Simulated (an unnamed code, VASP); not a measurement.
## Cross-check of CsBr between VASP and the unnamed code

Aim: how closely do two programs agree when they are given the same cell, functional and k mesh? The cell is taken from a series of runs on this material, whose earlier steps may have relaxed, scaled, displaced or heated it; both programs get it as it stands.

Method: plane waves, with VASP 6.6.1 beside it; BLYP, in the unnamed code.

## Step 1: The structure

Symmetry: Pm-3m, No. 221, cubic system. Conventional cell: a = 4.326 Å, b = 4.326 Å, c = 4.326 Å, α = 90.00°, β = 90.00°, γ = 90.00°. Nearest to Cs lie 8 Br at 3.75 Å. Br has 8 Cs at 3.75 Å nearest. Farther neighbours and most contacts between anions are not listed.

## Step 2: VASP: relaxation of cell and atoms, BLYP

The relaxed volume is the usual yardstick between codes: in a stiff, nearly cubic crystal its relative difference is about their pressure difference at one cell divided by the bulk modulus.

Lines of VASP's logs that name or quote its potential files are left out.

The input, INCAR:

```
SYSTEM = CsBr
PREC = Accurate ; ENCUT = 600
EDIFF = 1E-7 ; ISMEAR = 0
SIGMA = 0.02 ; LREAL = .False.
LASPH = .True. ; NELM = 80
ALGO = Normal ; ISIF = 3
LWAVE = .False. ; LCHARG = .False.
GGA = B5 ; ALDAX = 1.0
AGGAX = 1.0 ; AGGAC = 1.0
ALDAC = 0.0 ; IBRION = 2
NSW = 80 ; EDIFFG = -0.005
```

The input, POSCAR:

```
CsBr
1.0
    4.3256222200      0.0000000000      0.0000000000
    0.0000000000      4.3256222200      0.0000000000
    0.0000000000      0.0000000000      4.3256222200
Cs Br
1 1
Direct
    0.0000000000      0.0000000000      0.0000000000
    0.5000000000      0.5000000000      0.5000000000
```

The input, KPOINTS:

```
Automatic mesh
0
Gamma
  6 6 6
  0 0 0
```

PAW data sets: Cs_sv and Br (PBE family, release 64).

Launch:

```
> mpirun -np 1 vasp_std > vasp.out
```

Numbers of over 12 decimals in the logs are rounded to 6 here.

Output:

```text
[banner, memory and clock lines left out]
POSCAR found type information on POSCAR CsBr
 POSCAR found :  2 types and       2 ions
|                                                                             |
|                                                                             |
|     You enforced a specific xc type in the INCAR file but a different       |
|     [... a line on the potential file left out ...]
|     I HOPE YOU KNOW WHAT YOU ARE DOING!                                     |
|                                                                             |

 LDA part: xc-table for (Slater(with rela. corr.)+VWN5), standard interpolation
 POSCAR, INCAR and KPOINTS ok, starting setup
 FFT: planning ... GRIDC
 FFT: planning ... GRID_SOFT
 FFT: planning ... GRID
 WAVECAR not read
 entering main loop
N       E                     dE             d eps       ncg     rms          rms(c)
DAV:   1     0.102001652347E+03    0.10200E+03   -0.71716E+03   480   0.125E+03
DAV:   2     0.187026035005E+01   -0.10013E+03   -0.93383E+02   728   0.188E+02
DAV:   3    -0.573859073472E+01   -0.76089E+01   -0.75827E+01   608   0.588E+01
DAV:   4    -0.582072828749E+01   -0.82138E-01   -0.82110E-01   556   0.720E+00
DAV:   5    -0.582144469992E+01   -0.71641E-03   -0.71598E-03   604   0.665E-01    0.194E+00
DAV:   6    -0.553561574980E+01    0.28583E+00   -0.44553E-01   540   0.338E+00    0.113E+00
DAV:   7    -0.548519097052E+01    0.50425E-01   -0.20077E-01   588   0.234E+00    0.592E-01
DAV:   8    -0.548476757189E+01    0.42340E-03   -0.11892E-02   556   0.849E-01    0.956E-02
DAV:   9    -0.548484475738E+01   -0.77185E-04   -0.18737E-03   584   0.277E-01    0.780E-02
DAV:  10    -0.548492870100E+01   -0.83944E-04   -0.15375E-04   556   0.118E-01    0.914E-03
DAV:  11    -0.548493568383E+01   -0.69828E-05   -0.13548E-05   592   0.328E-02    0.377E-03
DAV:  12    -0.548493608252E+01   -0.39868E-06   -0.40932E-06   564   0.135E-02    0.133E-03
DAV:  13    -0.548493602103E+01    0.61488E-07   -0.21117E-07   560   0.334E-03
   1 F= -.54849360E+01 E0= -.54849360E+01  d E =-.548494E+01
[...]
2 F= -.55324237E+01 E0= -.55324237E+01  d E =-.474876E-01
[...]
3 F= -.55450154E+01 E0= -.55450154E+01  d E =-.600794E-01
       N       E                     dE             d eps       ncg     rms          rms(c)
DAV:   1    -0.556639924570E+01   -0.21384E-01   -0.38195E-01   480   0.392E+00    0.647E-01
DAV:   2    -0.554929187518E+01    0.17107E-01   -0.28127E-02   488   0.954E-01    0.250E-01
DAV:   3    -0.554583026686E+01    0.34616E-02   -0.10763E-02   484   0.592E-01    0.956E-02
DAV:   4    -0.554570261173E+01    0.12766E-03   -0.42115E-04   520   0.130E-01    0.306E-02
DAV:   5    -0.554570029953E+01    0.23122E-05   -0.31594E-05   512   0.349E-02    0.158E-02
DAV:   6    -0.554570125531E+01   -0.95578E-06   -0.20087E-06   548   0.107E-02    0.353E-03
DAV:   7    -0.554570106553E+01    0.18978E-06   -0.53796E-07   524   0.339E-03    0.128E-03
DAV:   8    -0.554570072817E+01    0.33736E-06   -0.39300E-08   264   0.163E-03    0.178E-04
DAV:   9    -0.554570072905E+01   -0.87289E-09   -0.63968E-09   252   0.602E-04
   4 F= -.55457007E+01 E0= -.55457007E+01  d E =-.607647E-01
[... lines that VASP prints between these steps are left out, but for these:]
 ZBRENT: interpolating
 reached required accuracy - stopping structural energy minimisation
```

Parts of OUTCAR (step 2):

```text
 ion  position               nearest neighbor table
   1  0.000  0.000  0.000-
   2  0.500  0.500  0.500-

----------------------------------------------------------------------------------------

  volume of cell :      80.9368

  direct lattice vectors                    reciprocal lattice vectors
     4.325622220  0.000000000  0.000000000     0.231180614  0.000000000  0.000000000
     0.000000000  4.325622220  0.000000000     0.000000000  0.231180614  0.000000000
     0.000000000  0.000000000  4.325622220     0.000000000  0.000000000  0.231180614

 Following reciprocal coordinates:
            Coordinates               Weight
  0.000000  0.000000  0.000000      1.000000
  0.166667  0.000000  0.000000      6.000000
  0.333333  0.000000  0.000000      6.000000
  0.500000  0.000000  0.000000      3.000000
  0.166667  0.166667  0.000000     12.000000
  0.333333  0.166667  0.000000     24.000000
  0.500000  0.166667  0.000000     12.000000
  0.333333  0.333333  0.000000     12.000000
  0.500000  0.333333  0.000000     12.000000
  0.500000  0.500000  0.000000      3.000000
  0.166667  0.166667  0.166667      8.000000
  0.333333  0.166667  0.166667     24.000000
  0.500000  0.166667  0.166667     12.000000
  0.333333  0.333333  0.166667     24.000000
  0.500000  0.333333  0.166667     24.000000
  0.500000  0.500000  0.166667      6.000000
  0.333333  0.333333  0.333333      8.000000
  0.500000  0.333333  0.333333     12.000000
  0.500000  0.500000  0.333333      6.000000
  0.500000  0.500000  0.500000      1.000000
   k-points           NKPTS =     20   k-points in BZ     NKDIM =     20   number of bands    NBANDS=     12
   number of dos      NEDOS =    301   number of ions     NIONS =      2
   total plane-waves  NPLWV =  46656
   dimension x,y,z NGX =    36 NGY =   36 NGZ =   36
   dimension x,y,z NGXF=    72 NGYF=   72 NGZF=   72
   ions per type =               1   1
   NGX,Y,Z   is equivalent  to a cutoff of  13.84, 13.84, 13.84 a.u.
[...]
1     -20.7276      2.00000
      2     -12.8888      2.00000
      3      -7.5131      2.00000
      4      -7.4617      2.00000
      5      -7.3930      2.00000
      6      -1.1103      2.00000
      7      -0.8758      2.00000
      8      -0.7604      2.00000
      9       4.2176      0.00000
     10       4.7563      0.00000
     11       5.1115      0.00000
     12       7.3102      0.00000

 k-point     6 :       0.3333    0.1667    0.0000
  band No.  band energies     occupation
      1     -20.7149      2.00000
      2     -12.8791      2.00000
      3      -7.6455      2.00000
      4      -7.4743      2.00000
      5      -7.3671      2.00000
      6      -1.4262      2.00000
      7      -0.9286      2.00000
      8      -0.7839      2.00000
      9       4.9038      0.00000
     10       5.1860      0.00000
     11       6.0103      0.00000
     12       7.0733      0.00000

 k-point     7 :       0.5000    0.1667    0.0000
  band No.  band energies     occupation
      1     -20.7085      2.00000
      2     -12.8744      2.00000
      3      -7.7145      2.00000
      4      -7.4741      2.00000
      5      -7.3540      2.00000
      6      -1.5808      2.00000
      7      -0.9385      2.00000
      8      -0.7967      2.00000
      9       5.1384      0.00000
     10       5.7164      0.00000
     11       6.0462      0.00000
     12       7.1360      0.00000

 k-point     8 :       0.3333    0.3333    0.0000
  band No.  band energies     occupation
      1     -20.7028      2.00000
      2     -12.8545      2.00000
      3      -7.6923      2.00000
      4      -7.6422      2.00000
      5      -7.3457      2.00000
      6      -1.3158      2.00000
      7      -1.1117      2.00000
      8      -0.7430      2.00000
      9       4.7244      0.00000
     10       5.1757      0.00000
     11       6.5840      0.00000
     12       7.0151      0.00000

------------------------ aborting loop because EDIFF is reached ----------------------------------------

  FORCE on cell =-STRESS in cart. coord.  units (eV):
  Direction    XX          YY          ZZ          XY          YZ          ZX
  --------------------------------------------------------------------------------------
  augment   -19.60239   -19.60239   -19.60239     0.00000     0.00000     0.00000
  -------------------------------------------------------------------------------------
  Total       -0.0098106     -0.0098106     -0.0098106     -0.0000000     -0.0000000     -0.0000000
  in kB       -0.1695749     -0.1695749     -0.1695749     -0.0000000     -0.0000000     -0.0000000
  external PRESSURE =      -0.1695749 kB  Pullay stress =       0.0000000 kB

 VOLUME and BASIS-vectors are now :
 -----------------------------------------------------------------------------
  energy-cutoff  :      600.00
  volume of cell :       92.69
      direct lattice vectors                 reciprocal lattice vectors
     4.525658590  0.000000000  0.000000000     0.220962315 -0.000000000 -0.000000000
     0.000000000  4.525658590  0.000000000     0.000000000  0.220962315 -0.000000000
     0.000000000  0.000000000  4.525658590    -0.000000000  0.000000000  0.220962315

 POSITION                                       TOTAL-FORCE (eV/Angst)
 -----------------------------------------------------------------------------------
      0.00000      0.00000      0.00000        -0.000000     -0.000000      0.000000
      2.26283      2.26283      2.26283         0.000000      0.000000      0.000000
 -----------------------------------------------------------------------------------
    total drift:                                0.000000      0.000000      0.000000

  FREE ENERGIE OF THE ION-ELECTRON SYSTEM (eV)
  ---------------------------------------------------
  free  energy   TOTEN  =        -5.5457007290 eV

  energy  without entropy=       -5.5457007290  energy(sigma->0) =       -5.54570073

 reached required accuracy - stopping structural energy minimisation

[... 12 further parts left out ...]
```

CONTCAR:

```
CsBr
   1.00000000000000
     4.5256585903548316    0.0000000000000000    0.0000000000000000
     0.0000000000000000    4.5256585903548316    0.0000000000000000
     0.0000000000000000    0.0000000000000000    4.5256585903548325
  Cs              Br
     1     1
Direct
     0.0000000000000000    0.0000000000000000    0.0000000000000000
     0.5000000000000000    0.5000000000000000    0.5000000000000000
```

## Step 3: unnamed code: relaxation of cell and atoms, BLYP

The unnamed code runs on its default PAW (the set named soft_2) files.

The same cell, functional (in two slightly different forms), mesh and smearing now go to the unnamed code, which takes its cutoff from its data sets.

The input, input.yaml:

```yaml
crystal:
  lattice:
    - [4.32562222, 0.0, 0.0]
    - [0.0, 4.32562222, 0.0]
    - [0.0, 0.0, 4.32562222]
  atoms:
    - { symbol: Cs, position: [0.0, 0.0, 0.0] }
    - { symbol: Br, position: [0.5, 0.5, 0.5] }
kpoints:
  mp_grid: { grid: [6, 6, 6] }
hamiltonian:
  xc: blyp
scf:
  occupations: { method: gaussian, width: 0.02 }
output:
  forces: true
  stress: true
  eigenvalues: true
relax:
  adjacent_minimum: "off"
  f_tol: 0.005
  max_steps: 60
  cell: { stress_tol: 0.03 }
```

Launch:

```
> dft run input.yaml --threads 4 --pin off --max-ram 8192MiB --backend cpu --events-out ev --progress --plain --runs-dir out
```

Output:

```text
Engine: dft, x86_64-unknown-linux-gnu
Pseudopotentials: kind: paw
Pseudopotential: Cs, paw, valence charge 9, recommended cutoff 420 eV (normal), Cs.paw
Pseudopotential: Br, paw, valence charge 7, recommended cutoff 420 eV (normal), Br.paw
Functional definition: BLYP
  parameter beta = 0.0042
  parameter a = 0.04918
  parameter b = 0.132
  parameter c = 0.2533
  parameter d = 0.349
  exchange = b88_x(beta = beta)
  correlation = lyp_c(a = a, b = b, c = c, d = d)
Crystal: 2 atoms, lattice volume = 80.937 Å³
Basis set: ecut = 420 eV, 1575 PW (Γ), exchange–correlation on 60×60×60 points (8 copies of the dense FFT grid, shifted against one another)
Bands: 12, of which v1, the nominal top of the filled ones, is band 8 counted from 1 (7 counted from 0)
Symmetry: 48 space group operations
Space group: Pm-3m (ITA 221), of the structure as read, at distance tolerance 4.3e-5 Å
k-points: 20 of 216
Non-local potential: Cs, projectors of the file, l = 0: 3, l = 1: 2, l = 2: 2, l = 3: 2
Non-local potential: Br, projectors of the file, l = 0: 2, l = 1: 2, l = 2: 2
PAW form: soft (Blöchl's): semilocal exchange-correlation on the pseudo side does not see the compensation charge
PAW frozen core: Cs, regenerated for the run's functional, and the local potential with it (the file was generated under x = pbe(κ = 0.804, μ = 0.219515), c = pbe(β = 0.066725))
PAW frozen core: Br, regenerated for the run's functional, and the local potential with it (the file was generated under x = pbe(κ = 0.804, μ = 0.219515), c = pbe(β = 0.066725))
PAW one-centre angular grid: Cs, 194 points (default); XC on 64 Gauss nodes
PAW one-centre angular grid: Br, 110 points (default); XC on 64 Gauss nodes
Initial density: superposition of atomic densities (neutral atoms: chi_scale 0, normalization atom), corrected by the library's trained network
Initial wavefunctions: pseudopotential atomic-orbital guess
Functional: x = b88, c = lyp
SCF iter   1: F=—  HF=-8487.767136 eV  |F-HF|=—  |Δ(HF+E_count)|=         —  Δρ=3.12e-3  dr2=8.78e-3  ethr=1.77e-3  ⟨swp⟩=8.2  Hψ=1754  notcnv=0
preconditioner: auto → Resta (q_TF=auto, 2.082 Å⁻¹)  ε∞=2.7  [insulator: Δε(μ)=4.543 eV  Ē_g=11.778 eV  σ=0.020 eV  W_gap=1.00  n_scr=18 (ndim 8)  ℏωp=15.4 eV  f_vac=0.000  D(μ)=0.00/eV (n_scr^D=0)  ε∞_Penn≈2.7]
SCF iter   2: F=—  HF=-8487.764464 eV  |F-HF|=—  |Δ(HF+E_count)|=   2.67e-3  Δρ=1.01e-3  dr2=5.67e-4  ethr=5.49e-5  ⟨swp⟩=2.6  Hψ=596  notcnv=0
SCF iter   3: F=—  HF=-8487.764299 eV  |F-HF|=—  |Δ(HF+E_count)|=   1.65e-4  Δρ=2.56e-4  dr2=2.45e-5  ethr=3.54e-6  ⟨swp⟩=2.4  Hψ=387  notcnv=0
SCF iter   4: F=—  HF=-8487.764465 eV  |F-HF|=—  |Δ(HF+E_count)|=   1.67e-4  Δρ=3.03e-5  dr2=6.74e-7  ethr=1.53e-7  ⟨swp⟩=2.0  Hψ=401  notcnv=0
iter 5 did not close the SCF: its close was put off for the readings that it lacked (scf_convergence_deferred on its scf_iter line)
SCF iter   5: F=-8487.764465 eV  HF=-8487.764465 eV  |F-HF|=1.60e-8  |Δ(HF+E_count)|=   1.96e-7  Δρ=4.55e-6  dr2=1.97e-8  ethr=4.22e-9  ⟨swp⟩=2.5  Hψ=390  notcnv=0
SCF iter   6: F=-8487.764465 eV  HF=-8487.764465 eV  |F-HF|=8.44e-10  |Δ(HF+E_count)|=   2.37e-8  Δρ=1.10e-6  dr2=1.47e-9  ethr=1.23e-10  ⟨swp⟩=2.9  Hψ=937  notcnv=0
SCF 1 converged in 6 iterations: F = -8487.764465 eV  dr2 = 1.47e-9
  greatest PAW one-centre occupation: 0.927 electrons in one spin orbital (limit 2), on the Cs atom at site 0 (counted from 0), in its partial waves of l = 0
relax step   1: F+E_penalty+E_count = -8487.76446530 eV  Δ(F+E_penalty+E_count) = +0.000e0 eV  max|allowed force component| = 1.044e-30 eV/Å  Δτ_max = 0.0000 Å  P = +1.840 GPa  Ω = 80.937 Å³  (6 SCF iters, dr2 threshold 1.00e-7 eV, accepted)
[...]
relax step   2: F+E_penalty+E_count = -8487.79990169 eV  Δ(F+E_penalty+E_count) = -3.544e-2 eV  max|allowed force component| = 1.185e-30 eV/Å  Δτ_max = 0.0000 Å  P = +1.017 GPa  Ω = 84.988 Å³  energy of the carried Pulay correction = -2.184e-4 eV  (5 SCF iters, dr2 threshold 2.00e-7 eV, accepted)
[...]
relax step   3: F+E_penalty+E_count = -8487.81984809 eV  Δ(F+E_penalty+E_count) = -1.995e-2 eV  max|allowed force component| = 2.383e-30 eV/Å  Δτ_max = 0.0000 Å  P = +0.190 GPa  Ω = 90.592 Å³  energy of the carried Pulay correction = -5.036e-4 eV  (5 SCF iters, dr2 threshold 2.00e-7 eV, accepted)
[...]
relax step   4: F+E_penalty+E_count = -8487.82071286 eV  Δ(F+E_penalty+E_count) = -8.648e-4 eV  max|allowed force component| = 9.008e-31 eV/Å  Δτ_max = 0.0000 Å  P = +0.027 GPa  Ω = 91.983 Å³  energy of the carried Pulay correction = -5.715e-4 eV  (4 SCF iters, dr2 threshold 9.01e-8 eV, accepted)
[...]
relax step   5: F+E_penalty+E_count = -8487.82125458 eV  Δ(F+E_penalty+E_count) = -5.417e-4 eV  max|allowed force component| = 8.012e-31 eV/Å  Δτ_max = 0.0000 Å  P = +0.028 GPa  Ω = 91.983 Å³  stress off target by 2.81e-2 GPa  SCF on the basis re-selected at this cell (its energy is not comparable with the rows above)  (6 SCF iters)
basis re-selected at this cell: Δ(F+E_penalty+E_count) = -5.417e-4 eV, ΔP = +0.001 GPa vs the last step (what re-selecting the basis moved, of the pressure what is left beyond the Pulay correction that the steps carried, after the strain that the cell walked since its last selection, with what the two solves' SCF thresholds leave and, on support functions, any second-order correction that the steps lacked; it is no measure of the basis error at this ecutwfc). The dense FFT grid was sized anew with the basis: this SCF ran on 32×32×32 points, the steps before it on 30×30×30, so part of this shift can come from that change (see relax.cell in the input reference). [rest of the remark cut]
SCF converged after 6 iterations
Free energy (F): -8487.821255 eV
Harris-Foulkes:  -8487.821255 eV  (|F-HF|=7.28e-12)
Internal energy: -8487.821255 eV  (E = F + TS)
E sigma→0 (E₀):  -8487.821255 eV
Fermi energy:    4.239117 eV
--- Per-component energies (eV) ---
  E_band       = -72.422550
  E_kinetic    = 276.042839
  E_local      = -474.594533  (includes V_loc(G=0)·N_el)
  E_nonlocal   = 101.668243
  E_hartree    = 141.821968
  E_xc         = -436.403236
  E_vxc        = -225.810932  (∫ρ·V_xc dr)
  E_paw        = -7347.052582  (= ΣΔE_a)
  E_vpaw       = -33.372097  (= ΣTr[D̂ρ^β])
  E_aug_tail   = -0.000001  (compensation charges beyond the density's cutoff)
  E_ewald      = -749.464842
  E_core_change = 0.160890  (= ΣΔE_core)
  E_smearing   = -0.000000  (= −TS)
  E_closure    = -0.000000  (closes the sum)
  Σ components = -8487.821255   (vs F -8487.821255, Δ=0.00e0)
--- Forces (eV/Å), atoms counted from 1 ---
  atom   1  Cs     0.00000000     0.00000000     0.00000000
  atom   2  Br    -0.00000000    -0.00000000     0.00000000
  max |Σ_I F_I| component: 1.55e-30 eV/Å
--- Stress (GPa, compression-positive) ---
        0.028065      -0.000000      -0.000000
       -0.000000       0.028065       0.000000
       -0.000000       0.000000       0.028065
  P = ⅓ Tr σ = 0.0281 GPa (0.281 kbar)
--- Band table (eV; the first three rows and the last of 20) ---
  k-point 0: bands = [... 4 lower, -4.4811, 2.2044, 2.2044, 2.2044, 6.2370, 7.2802, 7.2802, 10.7914]
  k-point 1: bands = [... 4 lower, -4.4669, 1.9011, 2.1780, 2.1780, 6.7832, 7.4270, 7.7481, 10.6509]
  k-point 2: bands = [... 4 lower, -4.4382, 1.4148, 2.1235, 2.1235, 7.8062, 7.9688, 8.7796, 10.5003]
  k-point 19: bands = [... 4 lower, -4.7506, 1.3793, 1.3793, 1.3793, 9.8660, 9.8660, 9.8660, 10.7344]
--- Relaxed structure (4 steps of the walk, 4 accepted, 1 SCFs on fresh bases) ---
  F+E_penalty+E_count = -8487.82125458 eV   max|allowed force component| = 8.012e-31 eV/Å   (the final SCF, on the basis selected at the relaxed cell)
  cell:  # Å, volume = 91.9830 Å³
    - [4.514079, 0, 0]
    - [0, 4.514079, 0]
    - [0.0, 0, 4.514079]
  atoms:
    - { symbol: Cs, position: [0, 0, 0] }
    - { symbol: Br, position: [0.5, 0.5, 0.5] }
```

Wall time 1.4 s (4 threads of Intel Xeon 6975P-C (Granite Rapids), shared host); peak memory 0.46 GiB.

## Step 4: Differences

Known differences besides the potentials themselves: the cutoff is 420 eV in the unnamed code and 600 eV in VASP; the unnamed code makes its cores anew for this functional, VASP keeps those of its PBE data sets; VASP's log shows a relativistic correction to its local exchange, the unnamed code's none; the unnamed code adds a Pulay correction to the stress that steers its cell, VASP none. Total energies have different zeros and are not compared.

The two programs side by side:

| quantity | unnamed code | VASP | difference |
| --- | --- | --- | --- |
| volume (Å³) | 91.98 | 92.69 | -0.77 % |
| edge a after relaxation, in the typed setting (Å) | 4.514 | 4.526 | -0.26 % |

## Step 5: Outcome

- difference in volume (relaxation of cell and atoms, BLYP): -0.77 %

In words: The difference in volume is -0.77 % (relaxation of cell and atoms, BLYP), within the 1.2 % picked in this series as the mark of a large difference, as far as the stopping tolerances let one tell. How closely two codes agree says nothing of how well the functional describes the real material.

[Lines on the potential files, build, host, timing and source positions are cut from VASP's logs without a mark.]

[Logs are printed without paths, hosts, clocks, repeated set-up lines and the standing remarks that a program may print on its own settings, such as how far it seeks lower states.]

[Hosts, paths, dates, database ids (printed as entryN), source tags and the programs' standing remarks are cut or masked in the printed files.]

[VASP runs that did not converge can be left out without a line of their own.]
